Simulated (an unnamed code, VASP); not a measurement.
# Zr2Ni (I4/mcm) in two plane-wave programs, part 2 of 2

One calculation is typed for both programs; each brings its own data sets. How far apart do they land? The cell is taken from a series of runs on this material, whose earlier steps may have relaxed, scaled, displaced or heated it; both programs get it as it stands.

VASP 6.6.1 and the unnamed code.

So far: The structure; VASP: relaxation of cell and atoms, r2SCAN.

## Step 3: unnamed code: relaxation of cell and atoms, r2SCAN

Level of this step: the unnamed code beside VASP: Kohn-Sham DFT, plane waves, r2SCAN (unnamed code).

The unnamed code runs on its PAW soft_1 files.

The same cell, functional, mesh and smearing now go to the unnamed code.

File input.yaml:

```yaml
crystal:
  lattice:
    - [-3.2354988, 3.2354988, 2.6199386]
    - [3.2354988, -3.2354988, 2.6199386]
    - [3.2354988, 3.2354988, -2.6199386]
  atoms:
    - { symbol: Zr, position: [0.16440851, 0.66440852, 0.82881703] }
    - { symbol: Zr, position: [0.66440851, 0.83559149, 0.5] }
    - { symbol: Zr, position: [0.33559148, 0.16440851, 0.5] }
    - { symbol: Zr, position: [0.83559148, 0.33559149, 0.17118297] }
    - { symbol: Ni, position: [0.75, 0.75, 0.0] }
    - { symbol: Ni, position: [0.25, 0.25, 0.0] }
basis:
  ecutwfc: 500
  xc_grid: 2
hamiltonian:
  xc: r2scan
  pseudopotentials: { kind: paw, paw: { folder: soft_1 } }
kpoints:
  mp_grid: { grid: [10, 10, 10] }
scf:
  occupations: { method: fermi_dirac, width: 0.05 }
  max_iter: 150
output:
  forces: true
  stress: true
relax:
  f_tol: 0.01
  max_steps: 60
  cell: {}
checkpoint:
  write: "../r2scan.run"
  compress: false
  write_wavefunctions: false
  write_every: 100000
```

Launch:

```bash
$ dft run input.yaml --threads 4 --pin off --max-ram 6594MiB --backend cpu --events-out ev --progress --plain --runs-dir out
```

Numbers of over 12 decimals in the logs are rounded to 6 here.

The log of the run:

```text
Engine: dft, x86_64-unknown-linux-gnu
Pseudopotentials: kind: paw
Pseudopotential: Zr, paw, valence charge 12, recommended cutoff 500 eV (meta_gga), soft_1/Zr.paw
Pseudopotential: Ni, paw, valence charge 18, recommended cutoff 500 eV (meta_gga), soft_1/Ni.paw
Functional definition: r2SCAN
  parameter k0 = 0.174
  parameter k1 = 0.065
  parameter a1 = 4.9479
  exchange = r2scan_x(k0 = k0, k1 = k1, a1 = a1)
  correlation = r2scan_c
Crystal: 6 atoms, lattice volume = 109.707 Å³
Basis set: ecut = 500 eV, 2829 PW (Γ), exchange–correlation on 80×80×80 points (8 copies of the dense FFT grid, shifted against one another)
Bands: 51, of which v1, the nominal top of the filled ones, is band 42 counted from 1 (41 counted from 0)
Symmetry: 16 space group operations
Space group: I4/mcm (ITA 140), of the structure as read, at distance tolerance 4.8e-5 Å
k-points: 102 of 1000
Non-local potential: Zr, projectors of the file, l = 0: 3, l = 1: 2, l = 2: 2, l = 3: 1
Non-local potential: Ni, projectors of the file, l = 0: 3, l = 1: 2, l = 2: 3, l = 3: 1
PAW form: soft (Blöchl's): semilocal exchange-correlation on the pseudo side does not see the compensation charge
PAW frozen core: Zr, regenerated for the run's functional (the file was generated under x = pbe(κ = 0.804, μ = 0.219515), c = pbe(β = 0.066725))
PAW frozen core: Ni, regenerated for the run's functional (the file was generated under x = pbe(κ = 0.804, μ = 0.219515), c = pbe(β = 0.066725))
PAW one-centre angular grid: Zr, 590 points (default); XC on 160 Gauss nodes
PAW one-centre angular grid: Ni, 590 points (default); XC on 160 Gauss nodes
Initial density: superposition of atomic densities (chi_scale 0.1, normalization cell, long waves kept (reshape's long-wave potential 0.00 eV rms))
Initial wavefunctions: pseudopotential atomic-orbital guess
Functional: x = r2scan, c = r2scan; τ floored in thin density (d = 2e-4 eV/Å³)
SCF iter   1: F=—  HF=-28474.835217 eV  |F-HF|=—  |Δ(HF+E_count)|=         —  Δρ=2.31e-1  dr2=4.95e1  dr2_τ=1.47e-1  ethr=3.10e-3  ⟨swp⟩=5.8  Hψ=17290  notcnv=0  defer=4
preconditioner: auto → Kerker (q_TF=auto, 2.610 Å⁻¹)  [metal: Δε(μ)=0.007 eV  Ē_g=3.613 eV  σ=0.050 eV  W_gap=0.04  n_scr=34 (ndim 8)  ℏωp=21.3 eV  f_vac=0.000  D(μ)=7.26/eV (n_scr^D=70)]
SCF iter   2: F=—  HF=-28486.515678 eV  |F-HF|=—  |Δ(HF+E_count)|=    1.17e1  Δρ=3.51e-1  dr2=8.62e1  dr2_τ=3.78e-1  ethr=3.10e-3  ⟨swp⟩=4.0  Hψ=14431  notcnv=0  defer=99
SCF iter   3: F=—  HF=-28476.323708 eV  |F-HF|=—  |Δ(HF+E_count)|=    1.02e1  Δρ=2.15e-1  dr2=3.49e1  dr2_τ=1.88e-1  ethr=3.10e-3  ⟨swp⟩=3.3  Hψ=11818  notcnv=0  defer=69
SCF iter   4: F=—  HF=-28472.662317 eV  |F-HF|=—  |Δ(HF+E_count)|=    3.66e0  Δρ=1.56e-2  dr2=2.15e-1  dr2_τ=6.52e-3  ethr=3.10e-3  ⟨swp⟩=4.0  Hψ=12182  notcnv=0  defer=73
SCF iter   5: F=—  HF=-28472.693233 eV  |F-HF|=—  |Δ(HF+E_count)|=   3.09e-2  Δρ=7.36e-3  dr2=3.54e-2  dr2_τ=8.02e-4  ethr=2.56e-4  ⟨swp⟩=2.7  Hψ=11269  notcnv=0  defer=83
SCF iter   6: F=—  HF=-28472.692222 eV  |F-HF|=—  |Δ(HF+E_count)|=   1.01e-3  Δρ=4.26e-3  dr2=1.86e-2  dr2_τ=1.17e-4  ethr=4.21e-5  ⟨swp⟩=2.0  Hψ=7391  notcnv=0  defer=83
SCF iter   7: F=—  HF=-28472.694207 eV  |F-HF|=—  |Δ(HF+E_count)|=   1.99e-3  Δρ=6.51e-3  dr2=4.02e-2  dr2_τ=2.94e-4  ethr=2.21e-5  ⟨swp⟩=1.0  Hψ=5120  notcnv=0  defer=83
SCF iter   8: F=—  HF=-28472.692302 eV  |F-HF|=—  |Δ(HF+E_count)|=   1.91e-3  Δρ=3.03e-3  dr2=9.00e-3  dr2_τ=8.45e-5  ethr=2.21e-5  ⟨swp⟩=1.0  Hψ=5121  notcnv=0  defer=83
SCF iter   9: F=—  HF=-28472.691756 eV  |F-HF|=—  |Δ(HF+E_count)|=   5.46e-4  Δρ=7.45e-4  dr2=6.29e-4  dr2_τ=5.07e-6  ethr=1.07e-5  ⟨swp⟩=1.0  Hψ=5121  notcnv=0  defer=83
SCF iter  10: F=—  HF=-28472.691713 eV  |F-HF|=—  |Δ(HF+E_count)|=   4.26e-5  Δρ=2.05e-4  dr2=4.89e-5  dr2_τ=2.45e-7  ethr=7.49e-7  ⟨swp⟩=1.0  Hψ=5128  notcnv=0  defer=83
SCF iter  11: F=—  HF=-28472.691735 eV  |F-HF|=—  |Δ(HF+E_count)|=   2.17e-5  Δρ=5.05e-5  dr2=2.86e-6  dr2_τ=6.29e-9  ethr=5.82e-8  ⟨swp⟩=1.0  Hψ=5123  notcnv=0  defer=83
SCF iter  12: F=-28472.691735 eV  HF=-28472.691735 eV  |F-HF|=7.35e-10  |Δ(HF+E_count)|=   5.31e-8  Δρ=2.79e-6  dr2=9.18e-9  dr2_τ=1.96e-10  ethr=1.19e-10  ⟨swp⟩=3.9  Hψ=20344  notcnv=0
SCF 1 converged in 12 iterations: F = -28472.691735 eV  dr2 = 9.18e-9
  greatest PAW one-centre occupation: 1.005 electrons in one spin orbital (limit 2), on the Zr atom at site 2 (counted from 0), in its partial waves of l = 0
relax step   1: F+E_penalty+E_count = -28472.69173510 eV  Δ(F+E_penalty+E_count) = +0.000e0 eV  max|allowed force component| = 2.107e-2 eV/Å  Δτ_max = 0.0000 Å  P = +0.118 GPa  Ω = 109.707 Å³  (12 SCF iters, dr2 threshold 1.00e-7 eV, accepted)
[...]
relax step   2: F+E_penalty+E_count = -28472.68987596 eV  Δ(F+E_penalty+E_count) = +1.859e-3 eV  max|allowed force component| = 7.181e-2 eV/Å  Δτ_max = 0.0128 Å  P = +0.026 GPa  Ω = 109.687 Å³  energy of the carried Pulay correction = +1.420e-5 eV  (8 SCF iters, dr2 threshold 8.42e-8 eV, rejected (line search))
[...]
relax step   3: F+E_penalty+E_count = -28472.69184571 eV  Δ(F+E_penalty+E_count) = -1.106e-4 eV  max|allowed force component| = 4.806e-6 eV/Å  Δτ_max = 0.0027 Å  P = -0.048 GPa  Ω = 109.829 Å³  energy of the carried Pulay correction = -8.581e-5 eV  (11 SCF iters, accepted)
[...]
relax step   4: F+E_penalty+E_count = -28472.69188517 eV  Δ(F+E_penalty+E_count) = -3.946e-5 eV  max|allowed force component| = 3.274e-4 eV/Å  Δτ_max = 0.0001 Å  P = +0.006 GPa  Ω = 109.782 Å³  energy of the carried Pulay correction = -5.271e-5 eV  (7 SCF iters, dr2 threshold 7.21e-9 eV, accepted)
[...]
relax step   5: F+E_penalty+E_count = -28472.69193535 eV  Δ(F+E_penalty+E_count) = -5.018e-5 eV  max|allowed force component| = 3.321e-4 eV/Å  Δτ_max = 0.0000 Å  P = +0.007 GPa  Ω = 109.782 Å³  stress off target by 7.24e-3 GPa  SCF on the basis re-selected at this cell (its energy is not comparable with the rows above)  (4 SCF iters)
basis re-selected at this cell: Δ(F+E_penalty+E_count) = -5.018e-5 eV, ΔP = +0.000 GPa vs the last step (what re-selecting the basis moved, of the pressure what is left beyond the Pulay correction that the steps carried, after the strain that the cell walked since its last selection, with what the two solves' SCF thresholds leave and, on support functions, any second-order correction that the steps lacked; it is no m [...]
SCF converged after 4 iterations
Free energy (F): -28472.691935 eV
Harris-Foulkes:  -28472.691935 eV  (|F-HF|=4.37e-11)
Internal energy: -28472.646254 eV  (E = F + TS)
E sigma→0 (E₀):  -28472.669095 eV
Entropy (-TS):   -0.045681 eV (-7.614 meV/atom)
Fermi energy:    15.286757 eV
--- Per-component energies (eV) ---
  E_band       = -1075.799171
  E_kinetic    = 1946.123453
  E_local      = -10143.666676  (includes V_loc(G=0)·N_el)
  E_nonlocal   = 70.742819
  E_hartree    = 4879.308231
  E_xc         = -812.900060
  E_vxc        = -1130.811854  (∫ρ·V_xc dr)
  E_paw        = -15265.697369  (= ΣΔE_a)
  E_vpaw       = -1647.187705  (= ΣTr[D̂ρ^β])
  E_aug_tail   = 0.000917  (compensation charges beyond the density's cutoff)
  E_vtau       = 70.383427  (kinetic-family band-sum trace: ∫τ·v_τ [+ j·A + Jᵃ·Aᵃ] dr)
  E_ewald      = -9145.298466
  E_core_change = -1.259102  (= ΣΔE_core)
  E_smearing   = -0.045681  (= −TS)
  E_closure    = -0.000000  (closes the sum)
  Σ components = -28472.691935   (vs F -28472.691935, Δ=0.00e0)
--- Forces (eV/Å), atoms counted from 1 ---
  atom   1  Zr     0.00033205     0.00033205     0.00000000
  atom   2  Zr    -0.00033205     0.00033205     0.00000000
  atom   3  Zr     0.00033205    -0.00033205    -0.00000000
  atom   4  Zr    -0.00033205    -0.00033205     0.00000000
  atom   5  Ni     0.00000000    -0.00000000     0.00000000
  atom   6  Ni    -0.00000000    -0.00000000    -0.00000000
  max |Σ_I F_I| component: 3.12e-17 eV/Å
--- Stress (GPa, compression-positive) ---
        0.006351      -0.000000      -0.000000
       -0.000000       0.006351       0.000000
       -0.000000      -0.000000       0.007244
  P = ⅓ Tr σ = 0.0066 GPa (0.066 kbar)
--- Relaxed structure (4 steps of the walk, 3 accepted, 1 SCFs on fresh bases) ---
  F+E_penalty+E_count = -28472.69193535 eV   max|allowed force component| = 3.321e-4 eV/Å   (the final SCF, on the basis selected at the relaxed cell)
  cell:  # Å, volume = 109.7816 Å³
    - [-3.235833, 3.235833, 2.621183]
    - [3.235833, -3.235833, 2.621183]
    - [3.235833, 3.235833, -2.621183]
  atoms:
    - { symbol: Zr, position: [0.164101, 0.664101, 0.828201] }
    - { symbol: Zr, position: [0.664101, 0.835899, 0.500000] }
    - { symbol: Zr, position: [0.335899, 0.164101, 0.500000] }
    - { symbol: Zr, position: [0.835899, 0.335899, 0.171799] }
    - { symbol: Ni, position: [0.75, 0.75, 0] }
    - { symbol: Ni, position: [0.250000, 0.250000, 0] }
```

It took 49 s on 4 threads of Intel Xeon Platinum 8488C (Sapphire Rapids), shared host; peak memory 0.96 GiB.

## Step 4: Side by side

Known differences besides the potentials themselves: VASP keeps PBE cores, the unnamed code makes them for the functional; the data sets hold 84 valence electrons in the unnamed code (on its PAW soft_1 files) and 68 in VASP; the cutoff is 500 eV in the unnamed code and 660 eV in VASP; the unnamed code adds a Pulay correction to the stress that steers its cell, VASP none. Total energies have different zeros and are not compared.

Both answers:

```tsv
quantity	unnamed code	VASP	difference
volume (Å³)	109.78	109.77	+0.01 %
edge a after relaxation, in the typed setting (Å)	5.274	5.273	+0.02 %
```

## Step 5: Outcome

| Quantity | Value |
| --- | --- |
| difference in edge a after relaxation, in the typed setting (relaxation of cell and atoms, r2SCAN) | 0.017 % |

What this shows: The difference in edge a after relaxation, in the typed setting is 0.017 % (relaxation of cell and atoms, r2SCAN), within the 1.2 % picked in this series as the mark of a large difference, as far as the stopping tolerances let one tell. The data sets hold unlike numbers of valence electrons (84 in the unnamed code and 68 in VASP), so part of the differences may come from the potentials. Such differences can come from data sets, numerical settings and the points named under the comparisons, not from the functional's error against experiment.

[Lines on the potential files, build, host, timing and source positions are cut from VASP's logs without a mark.]

[Logs are printed without paths, hosts, clocks, repeated set-up lines and the standing remarks that a program may print on its own settings, such as how far it seeks lower states.]

[Hosts, paths, dates, database ids (printed as entryN), source tags and the programs' standing remarks are cut or masked in the printed files.]

[VASP runs that did not converge can be left out without a line of their own.]
